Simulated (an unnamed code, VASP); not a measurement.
# Li2S: VASP beside the unnamed code, part 2 of 2

Wanted: the spread between two codes on one cell, functional and k mesh.  The cell comes out of the VASP series on this material, whose earlier steps may have relaxed, scaled or displaced it; both programs get it as it stands.

VASP 6.6.1 and the unnamed code.

So far. Step 4 (Side by side): The walks stopped with 0.03 GPa left in the unnamed code and -0.05 GPa in VASP; each walk ends within a tolerance, so the volume difference is uncertain by about these residues over the bulk modulus, most in soft cells.

### Step 5. The unnamed code: relaxation of cell and atoms, r2SCAN with rVV10

Level of this step: the unnamed code beside VASP: Kohn-Sham DFT, plane waves, r2SCAN with rVV10 (unnamed code).

The relaxed volume is the usual yardstick between codes: its relative difference is about their pressure difference at one cell divided by the bulk modulus. The cell compared in this pair holds 45.27 Å³, against 45.14 Å³ for the pair before.

The cell comes out of the VASP series on this material, whose earlier steps may have relaxed, scaled or displaced it; both programs get it as it stands.

The input, input.yaml:

```yaml
crystal:
  lattice:
    - [0.0, 2.8286550409, 2.8286550409]
    - [2.8286550409, 0.0, 2.8286550409]
    - [2.8286550409, 2.8286550409, 0.0]
  atoms:
    - { symbol: S, position: [0.0, 0.0, 0.0] }
    - { symbol: Li, position: [0.75, 0.75, 0.75] }
    - { symbol: Li, position: [0.25, 0.25, 0.25] }
hamiltonian:
  xc: r2scan
  pseudopotentials: { kind: paw }
  dispersion: rvv10
kpoints:
  mp_grid: { grid: [12, 12, 12] }
scf:
  occupations: { method: methfessel_paxton, width: 0.15 }
relax:
  f_tol: 0.01
  max_steps: 60
  cell: { stress_tol: 0.05 }
output:
  forces: true
  stress: true
  write_density: true
  write_potential: true
  elf: true
  volumetric_format: npy
```

Started as:

```console
$ dft run input.yaml --threads 4 --pin off --max-ram 9216MiB --backend cpu --events-out ev --progress --plain --runs-dir out
```

Numbers of over 12 decimals in the logs are rounded to 6 here.

Log:

```text
[...]
Crystal: 3 atoms, lattice volume = 45.266 Å³
Basis set: ecut = 500 eV, 1139 PW (Γ), exchange–correlation on 144×144×144 points (64 copies of the dense FFT grid, shifted against one another)
Bands: 10, of which v1, the nominal top of the filled ones, is band 6 counted from 1 (5 counted from 0)
Symmetry: 48 space group operations
[...]
k-points: 72 of 1728
[...]
--- Band table (eV; the first three rows and the last of 72) ---
[...]
--- Relaxed structure (3 steps of the walk, 3 accepted, 1 SCFs on fresh bases) ---
[...]
cell:  # Å, volume = 45.6276 Å³
    - [0, 2.836172, 2.836172]
    - [2.836172, 0, 2.836172]
    - [2.836172, 2.836172, 0]
  atoms:
    - { symbol: S, position: [0, 0, 0] }
    - { symbol: Li, position: [0.750000, 0.750000, 0.750000] }
    - { symbol: Li, position: [0.25, 0.25, 0.25] }
[key lines of the parts left out:]
SCF converged after 4 iterations
Free energy (F): -1319.857410 eV
Fermi energy:    4.058092 eV
P = ⅓ Tr σ = 0.0013 GPa (0.013 kbar)
```

Run time: 5.8 s. Hardware: 4 threads of Arm Neoverse V2, shared host; peak memory 0.59 GiB.

### Step 6. VASP: relaxation of cell and atoms, r2SCAN with rVV10

The same cell, functional, mesh and smearing now go to VASP, with its own data sets and cutoff.

The input, INCAR:

```
SYSTEM = Li2S
PREC = Accurate
ENCUT = 650
EDIFF = 1E-06
NELM = 100
ISMEAR = 1
SIGMA = 0.15
LREAL = .FALSE.
ALGO = Normal
METAGGA = R2SCAN
LUSE_VDW = .TRUE.
IVDW_NL = 2
BPARAM = 11.95
CPARAM = 0.0093
LASPH = .TRUE.
NBANDS = 12
LORBIT = 11
LWAVE = .FALSE.
LCHARG = .FALSE.
KPAR = 4
IBRION = 2
NSW = 50
ISIF = 3
EDIFFG = -0.006
```

The input, POSCAR:

```
Li2S
1.0
    0.0000000000      2.8286550409      2.8286550409
    2.8286550409      0.0000000000      2.8286550409
    2.8286550409      2.8286550409      0.0000000000
S Li
1 2
Direct
    0.0000000000      0.0000000000      0.0000000000
    0.7500000000      0.7500000000      0.7500000000
    0.2500000000      0.2500000000      0.2500000000
```

The input, KPOINTS:

```
Automatic mesh
0
Gamma
12 12 12
0 0 0
```

Potentials, in the order of the species: S and Li_sv (PBE family, release 64).

Started as:

```console
$ mpirun -np 4 vasp_std
```

Log:

```text
[banner, memory and clock lines left out]
running    4 mpi-ranks, on    1 nodes
[...]
|                                                                             |
|               ----> ADVICE to this user running VASP <----                  |
|                                                                             |
|     You have switched on vdW-DFT.                                           |
|     This routine was written and supplied by Jiri Klimes. We recommend      |
|     that you carefully read and cite the following publications:            |
|       J. Klimes, D.R. Bowler, A. Michelides                                 |
|          J. Phys.: Cond Matt. 22 022201 (2010)                              |
|       J. Klimes, D.R. Bowler, A. Michelides                                 |
|          Phys. Rev. B. 83, 195131 (2011)                                    |
|     and references therein.                                                 |
|                                                                             |

[...]
DAV:  12    -0.170624856856E+02    0.23169E-03   -0.69944E-04  1916   0.209E-01    0.508E-02
Total rVV10 correction in eV:      0.3190822    12.4651792
Total rVV10 correction in eV:      0.3190822    12.4651792
Total rVV10 correction in eV:      0.3190822    12.4651792
Total rVV10 correction in eV:      0.3190822    12.4651792
DAV:  13    -0.170624866982E+02   -0.10125E-05   -0.33870E-05  2236   0.485E-02    0.346E-02
Total rVV10 correction in eV:      0.3190848    12.4651792
Total rVV10 correction in eV:      0.3190848    12.4651792
Total rVV10 correction in eV:      0.3190848    12.4651792
Total rVV10 correction in eV:      0.3190848    12.4651792
DAV:  14    -0.170624869354E+02   -0.23718E-06   -0.16201E-06  1924   0.106E-02
Total rVV10 correction in eV:      0.3190648    12.4651792
Total rVV10 correction in eV:      0.3190648    12.4651792
Total rVV10 correction in eV:      0.3190648    12.4651792
Total rVV10 correction in eV:      0.3190648    12.4651792
Total rVV10 correction in eV:      0.3190529    12.4651792
Total rVV10 correction in eV:      0.3190529    12.4651792
Total rVV10 correction in eV:      0.3190529    12.4651792
Total rVV10 correction in eV:      0.3190529    12.4651792
   1 F= -.17062487E+02 E0= -.17062830E+02  d E =-.170625E+02
[...]
reached required accuracy - stopping structural energy minimisation
```

OUTCAR, selected parts (step 6):

```text
  Total        0.0087323      0.0087323      0.0087323      0.0000000     -0.0000000      0.0000000
  in kB        0.3090790      0.3090790      0.3090790      0.0000000     -0.0000000      0.0000000
  external PRESSURE =       0.3090790 kB  Pullay stress =       0.0000000 kB

 POSITION                                       TOTAL-FORCE (eV/Angst)
 -----------------------------------------------------------------------------------
      0.00000      0.00000      0.00000         0.000000      0.000000      0.000000
      4.24298      4.24298      4.24298        -0.000000     -0.000000     -0.000000
      1.41433      1.41433      1.41433         0.000000      0.000000      0.000000
 -----------------------------------------------------------------------------------
    total drift:                                0.000000      0.000000      0.000000

  FREE ENERGIE OF THE ION-ELECTRON SYSTEM (eV)
  ---------------------------------------------------
  free  energy   TOTEN  =       -17.0624869354 eV

  energy  without entropy=      -17.0635169929  energy(sigma->0) =      -17.06283029

[... 2 parts as in an earlier step ...]

[... 2 further parts left out ...]
[key lines of the parts left out:]
E-fermi :   1.3577
```

### Step 7. Comparison

What differs besides the data sets and the points named for the pairs above, as far as they apply: VASP keeps PBE cores, the unnamed code makes them for the functional; the cutoff is 500 eV in the unnamed code and 650 eV in VASP. Total energies have different zeros and are not compared.

The two programs side by side:

```
                                         quantity  unnamed  VASP  difference
                                      volume (Å³)   45.63  45.27     +0.80 %
edge a after relaxation, in the typed setting (Å)   4.011  4.000     +0.27 %
```

The walks stopped with 0.00 GPa left in the unnamed code and 0.03 GPa in VASP; each walk ends within a tolerance, so the volume difference is uncertain by about these residues over the bulk modulus, most in soft cells.

### Step 8. Results

| Quantity | Value |
| --- | --- |
| difference in volume (relaxation of cell and atoms, PBEsol) | 0.093 % |
| difference in volume (relaxation of cell and atoms, r2SCAN with rVV10) | 0.80 % |

**Reading.** The difference in volume is 0.80 % (relaxation of cell and atoms, r2SCAN with rVV10), within the 1.2 % picked in this series as the mark of a large difference, as far as the stopping tolerances let one tell. Differences of this kind measure data sets and numerical settings, not the functional's error against experiment.

[Lines on the potential files, build, host, timing and source positions are cut from VASP's logs without a mark.]

[Logs are printed without paths, hosts, clocks, repeated set-up lines and the standing remarks that a program may print on its own settings, such as how far it seeks lower states.]

[Hosts, paths, dates, database ids (printed as entryN), source tags and the programs' standing remarks are cut or masked in the printed files.]
